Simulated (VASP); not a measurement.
# GeCl (P6_3mc) in VASP: single point with PBE

Aim: the single point of GeCl with PBE.

All numbers are computed with VASP 6.6.1; they aren't measurements. Logs are shortened: lines on timing, memory, paths and dates and some standing lists are left out, and cuts for length are marked.

### 1 The cell of the first run

It takes space group P6_3mc (No. 186, hexagonal). Conventional cell: a = 3.588 Å, b = 3.588 Å, c = 9.459 Å, α = 90.00°, β = 90.00°, γ = 120.00°. Within 3.0 Å of Ge (site symmetry 3m) lie 1 Cl at 2.23 Å. Within 3.0 Å of Cl (site symmetry 3m) lie 1 Ge at 2.23 Å.

### 2 Single point, PBE (Sn replaced by Ge, lengths x 0.953, strained)

File INCAR:

```
SYSTEM = GeCl
PREC = Accurate
ENCUT = 520
EDIFF = 1E-6
ISMEAR = 0
SIGMA = 0.1
LREAL = .False.
LASPH = .True.
NELM = 100
ALGO = Normal
ISIF = 2
LWAVE = .False.
LCHARG = .False.
GGA = PE
NBANDS = 29
```

File KPOINTS:

```
Automatic mesh
0
Gamma
  15 15 6
  0 0 0
```

File POSCAR:

```
GeCl
1.0
    3.5878071113      0.0000000000      0.0000000000
   -1.7939035556      3.1071321022      0.0000000000
    0.0000000000      0.0000000000      9.4591237815
Ge Cl
2 2
Direct
    0.3333333300      0.6666666700      0.3056027366
    0.6666666700      0.3333333300      0.8056027366
    0.3333333300      0.6666666700      0.0693982634
    0.6666666700      0.3333333300      0.5693982634
```

Potentials or basis: VASP PAW PBE potentials, release 64 (Ge_d, Cl).

The run is started by

```bash
cat potpaw_PBE.64/Ge_d/POTCAR potpaw_PBE.64/Cl/POTCAR > POTCAR
mpirun -np 1 vasp_std > vasp.out
```

OUTCAR:

```text
SYSTEM = GeCl
   PREC = Accurate
   ENCUT = 520
   EDIFF = 1E-6
   ISMEAR = 0
   LREAL = .False.
   LASPH = .True.
   NELM = 100
   ISIF = 2
   GGA = PE

 ion  position               nearest neighbor table
   1  0.333  0.667  0.306-   3 2.23
   2  0.667  0.333  0.806-   4 2.23
   3  0.333  0.667  0.069-   1 2.23
   4  0.667  0.333  0.569-   2 2.23

  LATTYP: Found a hexagonal cell.
 ALAT       =     3.5878071113
 C/A-ratio  =     2.6364638589

  Lattice vectors:

 A1 = (   3.5878071113,   0.0000000000,   0.0000000000)
 A2 = (  -1.7939035556,   3.1071321022,   0.0000000000)
 A3 = (   0.0000000000,   0.0000000000,   9.4591237815)

Analysis of symmetry for initial positions (statically):
=====================================================================
 Subroutine PRICEL returns:
 Original cell was already a primitive cell.

 Routine SETGRP: Setting up the symmetry group for a
 hexagonal supercell.

 Subroutine GETGRP returns: Found 12 space group operations
 (whereof  6 operations were pure point group operations)
 out of a pool of 24 trial point group operations.

The static configuration has the point symmetry C_3v.
 The point group associated with its full space group is C_6v.

Analysis of symmetry for dynamics (positions and initial velocities):
=====================================================================
 Subroutine PRICEL returns:
 Original cell was already a primitive cell.

 Routine SETGRP: Setting up the symmetry group for a
 hexagonal supercell.

 Subroutine GETGRP returns: Found 12 space group operations
 (whereof  6 operations were pure point group operations)
 out of a pool of 24 trial point group operations.

The dynamic configuration has the point symmetry C_3v.
 The point group associated with its full space group is C_6v.

 Subroutine INISYM returns: Found 12 space group operations
 (whereof  6 operations are pure point group operations),
 and found     1 'primitive' translations

----------------------------------------------------------------------------------------

                                     Primitive cell

  volume of cell :     105.4483

  direct lattice vectors                    reciprocal lattice vectors
     3.587807111  0.000000000  0.000000000     0.278721784  0.160920097  0.000000000
    -1.793903556  3.107132102  0.000000000     0.000000000  0.321840194  0.000000000
     0.000000000  0.000000000  9.459123782     0.000000000  0.000000000  0.105718037

  length of vectors
     3.587807111  3.587807111  9.459123782     0.321840194  0.321840194  0.105718037

  position of ions in fractional coordinates (direct lattice)
     0.333333330  0.666666670  0.305602737
     0.666666670  0.333333330  0.805602737
     0.333333330  0.666666670  0.069398263
     0.666666670  0.333333330  0.569398263

  ion indices of the primitive-cell ions
   primitive index   ion index
                 1           1
                 2           2
                 3           3
                 4           4

----------------------------------------------------------------------------------------

 KPOINTS: Automatic mesh

Automatic generation of k-mesh.
 Grid dimensions read from file:
 generate k-points for:   15   15    6

 Generating k-lattice:

  Cartesian coordinates                     Fractional coordinates (reciprocal lattice)
     0.018581452  0.010728006  0.000000000     0.066666667  0.000000000  0.000000000
     0.000000000  0.021456013  0.000000000     0.000000000  0.066666667  0.000000000
     0.000000000  0.000000000  0.017619673     0.000000000  0.000000000  0.166666667

  Length of vectors
     0.021456013  0.021456013  0.017619673

  Shift w.r.t. Gamma in fractional coordinates (k-lattice)
     0.000000000  0.000000000  0.000000000

 Subroutine IBZKPT returns following result:
 ===========================================

 Found    108 irreducible k-points:

 Following reciprocal coordinates:
            Coordinates               Weight
  0.000000  0.000000  0.000000      1.000000
  0.066667  0.000000  0.000000      6.000000
  0.133333  0.000000  0.000000      6.000000
  0.200000 -0.000000  0.000000      6.000000
  0.266667  0.000000  0.000000      6.000000
  0.333333  0.000000  0.000000      6.000000
[... 16 lines left out ...]
  0.333333  0.200000  0.000000     12.000000
  0.400000  0.200000  0.000000      6.000000
 [... further k-points ...]
   k-points           NKPTS =    108   k-points in BZ     NKDIM =    108   number of bands    NBANDS=     29
   number of dos      NEDOS =    301   number of ions     NIONS =      4
   total plane-waves  NPLWV =  54880
   dimension x,y,z NGX =    28 NGY =   28 NGZ =   70
   dimension x,y,z NGXF=    56 NGYF=   56 NGZF=  140
   ions per type =               2   2
   NGX,Y,Z   is equivalent  to a cutoff of  12.97, 12.97, 12.30 a.u.
   NGXF,Y,Z  is equivalent  to a cutoff of  25.95, 25.95, 24.61 a.u.
 SYSTEM =  GeCl
   PREC   = accura    normal or accurate (medium, high low for compatibility)
   ISTART =      0    job   : 0-new  1-cont  2-samecut
   ICHARG =      2    charge: 1-file 2-atom 10-const
   ISPIN  =      1    spin polarized calculation?
   LNONCOLLINEAR =      F non collinear calculations
   LSORBIT =      F    spin-orbit coupling
   LASPH  =      T    aspherical Exc in radial PAW
   ENCUT  =  520.0 eV  38.22 Ry    6.18 a.u.   6.67  6.67 17.59*2*pi/ulx,y,z
   NELM   =    100;   NELMIN=  2; NELMDL= -5     # of ELM steps
   EDIFF  = 0.1E-05   stopping-criterion for ELM
   LREAL  =      F    real-space projection
   EDIFFG = 0.1E-04   stopping-criterion for IOM
   NSW    =      0    number of steps for IOM
   IBRION =     -1    ionic relax: 0-MD 1-quasi-New 2-CG
   NFREE  =      0    steps in history (QN), initial steepest desc. (CG)
   ISIF   =      2    stress and relaxation
   ISYM   =      2    0-nonsym 1-usesym 2-fastsym
   POTIM  = 0.5000    time-step for ionic-motion
   TEBEG  =    0.0;   TEEND  =   0.0 temperature during run
   PSTRESS=    0.0 pullay stress
   NELECT =      42.0000    total number of electrons
   NUPDOWN=      -1.0000    fix difference up-down
   EMIN   =  10.00;   EMAX   =-10.00  energy-range for DOS
   EFERMI =   0.00;   METHOD = LEGACY
   ISMEAR =     0;   SIGMA  =   0.10  broadening in eV -4-tet -1-fermi 0-gaus
   EFERMI_NEDOS =   21; number of points for ismear=-14 and -15
   IALGO  =     38    algorithm
   IMIX   =      4    mixing-type and parameters
     AMIX     =   0.40;   BMIX     =  1.00
     AMIX_MAG =   1.60;   BMIX_MAG =  1.00
  volume/ion in A,a.u.               =      26.36       177.90
  Fermi-wavevector in a.u.,A,eV,Ry     =   1.204513  2.276199 19.740022  1.450851
  Thomas-Fermi vector in A             =   2.340236
   LORBIT       =      0    0 simple, 1 ext, 2 COOP (PROOUT), +10 PAW based schemes
   GGA     = PE    functional components
   LHFCALC =     F    Hartree Fock is set to
   AEXX    =    0.0000 exact exchange contribution
   IVDW    =     0    specifies the selected vdW correction
   LEPSILON=     F    determine dielectric tensor
   LRPA    =     F    only Hartree local field effects (RPA)
 non-spin polarized calculation
 Gauss-broadening in eV      SIGMA  =   0.10
  energy-cutoff  :      520.00
  volume of cell :      105.45
 maximum number of plane-waves:      2916
 NGX is ok and might be reduce to    28
   NGX = 13   NGY = 13   NGZ = 35

 number of electron      42.0000004 magnetization

 Free energy of the ion-electron system (eV)
  ---------------------------------------------------
  ext. energy  EPLUGINS =         0.00000000
  ---------------------------------------------------
  free energy    TOTEN  =       -13.24348602 eV

  energy without entropy =      -13.23450713  energy(sigma->0) =      -13.23899657

 E-fermi :   2.6159     XC(G=0):  -8.9258

 val. band max:        2.5791317951   @ k =   0.3333   0.0667   0.0000
 cond. band min:       2.6567134203   @ k =   0.3333   0.0667   0.1667
 fundamental gap:      0.0775816252
 Fermi energy:         2.6158898318

 k-point     1 :       0.0000    0.0000    0.0000
  band No.  band energies     occupation
      1     -22.2297      2.00000
      2     -22.2277      2.00000
      3     -22.2026      2.00000
      4     -22.2026      2.00000
      5     -22.2026      2.00000
      6     -22.2026      2.00000
[... 21 lines left out ...]
     28       8.9110      0.00000
     29      12.4520      0.00000

 k-point     2 :       0.0667    0.0000    0.0000
  band No.  band energies     occupation
      1     -22.2294      2.00000
      2     -22.2274      2.00000
      3     -22.2026      2.00000
      4     -22.2026      2.00000
      5     -22.2020      2.00000
      6     -22.2019      2.00000
[... 21 lines left out ...]
     28       9.1902      0.00000
     29      12.0524      0.00000

 k-point     3 :       0.1333    0.0000    0.0000
  band No.  band energies     occupation
      1     -22.2284      2.00000
      2     -22.2266      2.00000
      3     -22.2027      2.00000
      4     -22.2027      2.00000
      5     -22.2002      2.00000
      6     -22.2002      2.00000
[... 21 lines left out ...]
     28       9.7093      0.00000
     29      11.4659      0.00000

 k-point     4 :       0.2000   -0.0000    0.0000
  band No.  band energies     occupation
      1     -22.2271      2.00000
      2     -22.2254      2.00000
      3     -22.2027      2.00000
      4     -22.2026      2.00000
      5     -22.1977      2.00000
      6     -22.1977      2.00000
[... 21 lines left out ...]
     28      10.0777      0.00000
     29      11.3429      0.00000

 k-point     5 :       0.2667    0.0000    0.0000
  band No.  band energies     occupation
      1     -22.2257      2.00000
      2     -22.2243      2.00000
      3     -22.2026      2.00000
      4     -22.2025      2.00000
      5     -22.1948      2.00000
      6     -22.1948      2.00000
[... 21 lines left out ...]
     28      10.0158      0.00000
     29      11.4175      0.00000
[... 510 lines left out ...]
     28      10.9559      0.00000
     29      11.3343      0.00000

 k-point    22 :       0.2667    0.2000    0.0000
  band No.  band energies     occupation
      1     -22.2224      2.00000
      2     -22.2217      2.00000
      3     -22.2005      2.00000
      4     -22.2004      2.00000
      5     -22.1918      2.00000
      6     -22.1918      2.00000
[... 21 lines left out ...]
     28      11.0214      0.00000
     29      11.1598      0.00000

 k-point    23 :       0.3333    0.2000    0.0000
  band No.  band energies     occupation
      1     -22.2216      2.00000
      2     -22.2212      2.00000
      3     -22.1996      2.00000
      4     -22.1995      2.00000
      5     -22.1914      2.00000
      6     -22.1913      2.00000
[... 21 lines left out ...]
     28      10.9862      0.00000
     29      11.0655      0.00000

 k-point    24 :       0.4000    0.2000    0.0000
  band No.  band energies     occupation
      1     -22.2213      2.00000
      2     -22.2210      2.00000
      3     -22.1992      2.00000
      4     -22.1991      2.00000
      5     -22.1912      2.00000
      6     -22.1912      2.00000
[... 21 lines left out ...]
     28      10.9450      0.00000
     29      11.0373      0.00000

 [... further k-points ...]
[... 5 lines left out ...]
  --------------------------------------------------------------------------------------
  -------------------------------------------------------------------------------------
  Total       -2.0901585     -2.0901585      2.7476219     -0.0000000      0.0000000      0.0000000
  in kB      -31.7577767    -31.7577767     41.7472461     -0.0000000      0.0000000      0.0000000
  external PRESSURE =      -7.2561025 kB  Pullay stress =       0.0000000 kB

 VOLUME and BASIS-vectors are now :
 -----------------------------------------------------------------------------
  energy-cutoff  :      520.00
  volume of cell :      105.45
      direct lattice vectors                 reciprocal lattice vectors
     3.587807111  0.000000000  0.000000000     0.278721784  0.160920097  0.000000000
    -1.793903556  3.107132102  0.000000000     0.000000000  0.321840194  0.000000000
     0.000000000  0.000000000  9.459123782     0.000000000  0.000000000  0.105718037

 POSITION                                       TOTAL-FORCE (eV/Angst)
 -----------------------------------------------------------------------------------
     -0.00000      2.07142      2.89073        -0.000000      0.000000      0.063961
      1.79390      1.03571      7.62030         0.000000     -0.000000      0.063961
     -0.00000      2.07142      0.65645         0.000000      0.000000     -0.063961
      1.79390      1.03571      5.38601        -0.000000      0.000000     -0.063961
 -----------------------------------------------------------------------------------
    total drift:                                0.000003     -0.000001     -0.003639

  FREE ENERGIE OF THE ION-ELECTRON SYSTEM (eV)
  ---------------------------------------------------
  free  energy   TOTEN  =       -13.2434860236 eV

  energy  without entropy=      -13.2345071259  energy(sigma->0) =      -13.23899657
```

It took 5.5 min on 1 thread of AMD EPYC 7R13 (Zen 3), shared host; peak memory 0.37 GiB.

What came out:

```
Free energy            : -13.2435 eV
Pressure               : -0.7 GPa
Largest force          : 0.064 eV/Å
Band gap on the k mesh : zero (bands 21 and 22 overlap by 4.39 eV)
```

Forces on the atoms (eV/Å):
```
Ge   0.000  0.000  0.064
Ge   0.000  0.000  0.064
Cl   0.000  0.000 -0.064
Cl   0.000  0.000 -0.064
```

Stress tensor (GPa, compression positive):
```
-3.18  0.00  0.00
 0.00 -3.18  0.00
 0.00  0.00  4.17
```

Caveat: the cell differs from its parent crystal (Sn replaced by Ge, lengths x 0.953, strained); the stress differs along the axes, from -3 to 4 GPa.

The gap in the log of VASP goes by the Fermi energy; the results here count the filled bands.